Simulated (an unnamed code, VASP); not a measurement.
# ZrO2 in two plane-wave programs, part 2 of 2

Aim: how closely do two programs agree when they are given the same cell, functional and k mesh? The cell is taken from a series of runs on this material, whose earlier steps may have relaxed, scaled, displaced or heated it; both programs get it as it stands.

VASP 6.6.1 and the unnamed code.

So far: Set-up; VASP: relaxation of cell and atoms, PBEsol.

## (3) the unnamed code: relaxation of cell and atoms, PBEsol

Level of this step: the unnamed code beside VASP: Kohn-Sham DFT, plane waves, PBEsol (unnamed code).

The unnamed code runs on its PAW soft_1 files.

The same cell, functional and mesh now go to the unnamed code.

Input file input.yaml:

```yaml
crystal:
  lattice:
    - [-1.9993002352, 1.9993002352, 5.3257349486]
    - [1.9993002352, -1.9993002352, 5.3257349486]
    - [1.9993002352, 1.9993002352, -5.3257349486]
  atoms:
    - { symbol: Zr, position: [0.0, 0.0, 0.0] }
    - { symbol: Zr, position: [0.75, 0.25, 0.5] }
    - { symbol: O, position: [0.798637419, 0.798637419, 0.0] }
    - { symbol: O, position: [0.201362581, 0.201362581, 0.0] }
    - { symbol: O, position: [0.951362581, 0.451362581, 0.5] }
    - { symbol: O, position: [0.548637419, 0.048637419, 0.5] }
kpoints:
  mp_grid: { grid: [8, 8, 8] }
hamiltonian:
  xc: pbesol
  pseudopotentials: { kind: paw, paw: { folder: soft_1 }, xc_functional: pbe }
scf:
  occupations: { method: fixed }
output:
  forces: true
  stress: true
  eigenvalues: true
basis:
  ecutwfc: 600.0
relax:
  adjacent_minimum: "off"
  f_tol: 0.001
  max_steps: 60
  cell: { stress_tol: 0.01 }
```

Run with:

```console
$ dft run input.yaml --threads 4 --pin off --max-ram 16384MiB --backend cpu --events-out ev --progress --plain --runs-dir out
```

Numbers of over 12 decimals in the logs are rounded to 6 here.

The log of the run:

```text
basis.fft_grid_basis auto: the FFT boxes are laid along the combinations [[1, 0, 1], [0, 1, 1], [0, 0, 1]] of the cell's own vectors, 3.999, 3.999 and 6.030 Å long. The dense box has 32×32×50 points. Along the cell's own vectors, as sized, it would have 50×50×50, 2.44 times as many. Of the 16 symmetry operations that the crystal satisfies within crystal.symmetry.tolerance (time reversal apart; of a slab, those that k [...]
Engine: dft, x86_64-unknown-linux-gnu
Pseudopotentials: kind: paw
Pseudopotential: Zr, paw, valence charge 12, recommended cutoff 420 eV (normal), soft_1/Zr.paw
Pseudopotential: O, paw, valence charge 6, recommended cutoff 420 eV (normal), soft_1/O.paw
Functional definition: PBEsol
  exchange = pbesol_x
  correlation = pbesol_c
Crystal: 6 atoms, lattice volume = 85.152 Å³
Basis set: ecut = 600 eV, 2797 PW (Γ), FFT grids on a1+a3, a2+a3, a3, exchange–correlation on 64×64×100 points (8 copies of the dense FFT grid, shifted against one another)
Bands: 30, of which v1, the nominal top of the filled ones, is band 24 counted from 1 (23 counted from 0)
Symmetry: 16 space group operations
Space group: I41/amd (ITA 141), of the structure as read, at distance tolerance 4.4e-5 Å
k-points: 59 of 512
Non-local potential: Zr, projectors of the file, l = 0: 3, l = 1: 2, l = 2: 2, l = 3: 1
Non-local potential: O, projectors of the file, l = 0: 2, l = 1: 2, l = 2: 1
PAW form: soft (Blöchl's): semilocal exchange-correlation on the pseudo side does not see the compensation charge
PAW frozen core: Zr, regenerated for the run's functional, and the local potential with it (the file was generated under x = pbe(κ = 0.804, μ = 0.219515), c = pbe(β = 0.066725))
PAW frozen core: O, regenerated for the run's functional, and the local potential with it (the file was generated under x = pbe(κ = 0.804, μ = 0.219515), c = pbe(β = 0.066725))
PAW one-centre angular grid: Zr, 590 points (default); XC on 64 Gauss nodes
PAW one-centre angular grid: O, 110 points (default); XC on 64 Gauss nodes
Initial density: superposition of atomic densities (chi_scale 0.1, normalization cell, long waves kept (reshape's long-wave potential 0.00 eV rms))
Initial wavefunctions: pseudopotential atomic-orbital guess
Functional: x = pbesol(κ = 0.804, μ = 0.123457), c = pbesol(β = 0.046)
SCF iter   1: F=—  HF=-10511.857423 eV  |F-HF|=—  |Δ(HF+E_count)|=         —  Δρ=5.09e-2  dr2=2.54e0  ethr=3.10e-3  ⟨swp⟩=4.5  Hψ=6685  notcnv=0  defer=184
preconditioner: auto → Resta (q_TF=auto, 2.480 Å⁻¹)  ε∞=3.6  [insulator: Δε(μ)=3.804 eV  Ē_g=16.599 eV  n_scr=24 (ndim 8)  ℏωp=26.7 eV  f_vac=0.000  ε∞_Penn≈3.6]
SCF iter   2: F=—  HF=-10511.465123 eV  |F-HF|=—  |Δ(HF+E_count)|=   3.92e-1  Δρ=3.00e-2  dr2=8.16e-1  ethr=3.10e-3  ⟨swp⟩=2.9  Hψ=3250  notcnv=0  defer=212
SCF iter   3: F=—  HF=-10511.357927 eV  |F-HF|=—  |Δ(HF+E_count)|=   1.07e-1  Δρ=1.77e-2  dr2=2.87e-1  ethr=1.70e-3  ⟨swp⟩=2.0  Hψ=2577  notcnv=0  defer=154
SCF iter   4: F=—  HF=-10511.301804 eV  |F-HF|=—  |Δ(HF+E_count)|=   5.61e-2  Δρ=3.67e-3  dr2=9.80e-3  ethr=5.98e-4  ⟨swp⟩=2.0  Hψ=3007  notcnv=0  defer=224
SCF iter   5: F=—  HF=-10511.310577 eV  |F-HF|=—  |Δ(HF+E_count)|=   8.77e-3  Δρ=6.21e-4  dr2=4.62e-4  ethr=2.04e-5  ⟨swp⟩=2.0  Hψ=2505  notcnv=0  defer=236
SCF iter   6: F=—  HF=-10511.311346 eV  |F-HF|=—  |Δ(HF+E_count)|=   7.69e-4  Δρ=1.42e-4  dr2=1.12e-5  ethr=9.62e-7  ⟨swp⟩=2.0  Hψ=2730  notcnv=0  defer=236
SCF iter   7: F=—  HF=-10511.311351 eV  |F-HF|=—  |Δ(HF+E_count)|=   4.94e-6  Δρ=2.18e-5  dr2=3.22e-7  ethr=2.34e-8  ⟨swp⟩=2.0  Hψ=3078  notcnv=0  defer=120
SCF iter   8: F=-10511.311352 eV  HF=-10511.311352 eV  |F-HF|=1.48e-8  |Δ(HF+E_count)|=   7.49e-7  Δρ=3.61e-6  dr2=1.12e-8  ethr=2.08e-10  ⟨swp⟩=11.4  Hψ=8999  notcnv=0
SCF 1 converged in 8 iterations: F = -10511.311352 eV  dr2 = 1.12e-8
  greatest PAW one-centre occupation: 0.996 electrons in one spin orbital (limit 2), on the Zr atom at site 1 (counted from 0), in its partial waves of l = 0
relax step   1: F+E_penalty+E_count = -10511.31135186 eV  Δ(F+E_penalty+E_count) = +0.000e0 eV  max|allowed force component| = 5.356e-4 eV/Å  Δτ_max = 0.0000 Å  P = -0.011 GPa  Ω = 85.152 Å³  (8 SCF iters, dr2 threshold 1.00e-7 eV, accepted)
[...]
relax step   2: F+E_penalty+E_count = -10511.31135344 eV  Δ(F+E_penalty+E_count) = -1.573e-6 eV  max|allowed force component| = 5.983e-4 eV/Å  Δτ_max = 0.0001 Å  P = -0.000 GPa  Ω = 85.148 Å³  energy of the carried Pulay correction = +2.944e-7 eV  (4 SCF iters, dr2 threshold 1.28e-9 eV, accepted)
[...]
relax step   3: F+E_penalty+E_count = -10511.31135370 eV  Δ(F+E_penalty+E_count) = -2.657e-7 eV  max|allowed force component| = 2.183e-4 eV/Å  Δτ_max = 0.0001 Å  P = -0.004 GPa  Ω = 85.151 Å³  energy of the carried Pulay correction = +1.729e-7 eV  (5 SCF iters, dr2 threshold 4.57e-10 eV, accepted)
[...]
relax step   4: F+E_penalty+E_count = -10511.31135386 eV  Δ(F+E_penalty+E_count) = -1.624e-7 eV  max|allowed force component| = 2.174e-4 eV/Å  Δτ_max = 0.0000 Å  P = -0.004 GPa  Ω = 85.151 Å³  stress off target by 6.61e-3 GPa  SCF on the basis re-selected at this cell (its energy is not comparable with the rows above)  (5 SCF iters)
basis re-selected at this cell: Δ(F+E_penalty+E_count) = -1.624e-7 eV, ΔP = -0.000 GPa vs the last step (what re-selecting the basis moved, of the pressure what is left beyond the Pulay correction that the steps carried, after the strain that the cell walked since its last selection, with what the two solves' SCF thresholds leave and, on support functions, any second-order correction that the steps lacked; it is no m [...]
SCF converged after 5 iterations
Free energy (F): -10511.311354 eV
Harris-Foulkes:  -10511.311354 eV  (|F-HF|=1.82e-12)
Internal energy: -10511.311354 eV  (E = F + TS)
E sigma→0 (E₀):  -10511.311354 eV
Fermi energy:    6.856333 eV
--- Per-component energies (eV) ---
  E_band       = -327.427332
  E_kinetic    = 1306.967567
  E_local      = -3228.047617  (includes V_loc(G=0)·N_el)
  E_nonlocal   = 358.019426
  E_hartree    = 1164.114006
  E_xc         = -592.077637
  E_vxc        = -730.068683  (∫ρ·V_xc dr)
  E_paw        = -6446.330119  (= ΣΔE_a)
  E_vpaw       = -362.526790  (= ΣTr[D̂ρ^β])
  E_aug_tail   = 0.000770  (compensation charges beyond the density's cutoff)
  E_ewald      = -3074.430344
  E_core_change = 0.472594  (= ΣΔE_core)
  E_smearing   = -0.000000  (= −TS)
  E_closure    = 0.000000  (closes the sum)
  Σ components = -10511.311354   (vs F -10511.311354, Δ=0.00e0)
--- Forces (eV/Å), atoms counted from 1 ---
  atom   1  Zr     0.00000000     0.00000000     0.00000000
  atom   2  Zr     0.00000000     0.00000000     0.00000000
  atom   3  O     -0.00000000     0.00000000     0.00021742
  atom   4  O      0.00000000     0.00000000    -0.00021742
  atom   5  O     -0.00000000    -0.00000000    -0.00021742
  atom   6  O      0.00000000    -0.00000000     0.00021742
  max |Σ_I F_I| component: 1.95e-18 eV/Å
--- Stress (GPa, compression-positive) ---
       -0.002845       0.000000       0.000000
        0.000000      -0.002845      -0.000000
        0.000000       0.000000      -0.006612
  P = ⅓ Tr σ = -0.0041 GPa (-0.041 kbar)
--- Band table (eV; the first three rows and the last of 59) ---
  k-point 0: bands = [... 20 lower, 6.5518, 6.5518, 6.5830, 6.5830, 10.7613, 11.8730, 12.4617, 13.2911, ... 2 higher]
  k-point 1: bands = [... 20 lower, 6.2137, 6.2797, 6.3021, 6.6742, 11.3354, 11.9697, 12.8636, 12.9417, ... 2 higher]
  k-point 2: bands = [... 20 lower, 5.7624, 6.0821, 6.5449, 6.7724, 11.8865, 12.1823, 12.4921, 12.6156, ... 2 higher]
  k-point 58: bands = [... 20 lower, 6.2405, 6.2405, 6.8563, 6.8563, 11.2707, 11.2707, 13.2602, 13.2602, ... 2 higher]
--- Relaxed structure (3 steps of the walk, 3 accepted, 1 SCFs on fresh bases) ---
  F+E_penalty+E_count = -10511.31135386 eV   max|allowed force component| = 2.174e-4 eV/Å   (the final SCF, on the basis selected at the relaxed cell)
  cell:  # Å, volume = 85.1508 Å³
    - [-1.999084, 1.999084, 5.326805]
    - [1.999084, -1.999084, 5.326805]
    - [1.999084, 1.999084, -5.326805]
  atoms:
    - { symbol: Zr, position: [0, 0, 0] }
    - { symbol: Zr, position: [0.75, 0.250000, 0.500000] }
    - { symbol: O, position: [0.798657, 0.798657, 0] }
    - { symbol: O, position: [0.201343, 0.201343, 0] }
    - { symbol: O, position: [0.951343, 0.451343, 0.500000] }
    - { symbol: O, position: [0.548657, 0.048657, 0.5] }
```

The job ended after 21 s (4 threads of Intel Xeon Platinum 8259CL at 2.50GHz (Skylake/Cascade Lake), shared host; peak memory 0.63 GiB).

## (4) Side by side

Known differences besides the potentials themselves: fixed occupations in the unnamed code, narrow Gaussian smearing in VASP; the unnamed code makes its cores anew for this functional, VASP keeps those of its PBE data sets; the unnamed code adds a Pulay correction to the stress that steers its cell, VASP none. Total energies have different zeros and are not compared.

Compared:

| quantity | unnamed code | VASP | difference |
| --- | --- | --- | --- |
| volume (Å³) | 85.15 | 85.26 | -0.12 % |
| edge a after relaxation, in the typed setting (Å) | 6.030 | 6.032 | -0.03 % |

## (5) Results

```json
{
 "difference in volume (relaxation of cell and atoms, PBEsol)": "-0.12 %"
}
```

In words: The difference in volume is -0.12 % (relaxation of cell and atoms, PBEsol), within the 1.2 % picked in this series as the mark of a large difference, as far as the stopping tolerances let one tell. 1 further pair of this series is not shown here. How closely two codes agree says nothing of how well the functional describes the real material.

[Lines on the potential files, build, host, timing and source positions are cut from VASP's logs without a mark.]

[Logs are printed without paths, hosts, clocks, repeated set-up lines and the standing remarks that a program may print on its own settings, such as how far it seeks lower states.]

[Hosts, paths, dates, database ids (printed as entryN), source tags and the programs' standing remarks are cut or masked in the printed files.]

[VASP runs that did not converge can be left out without a line of their own.]
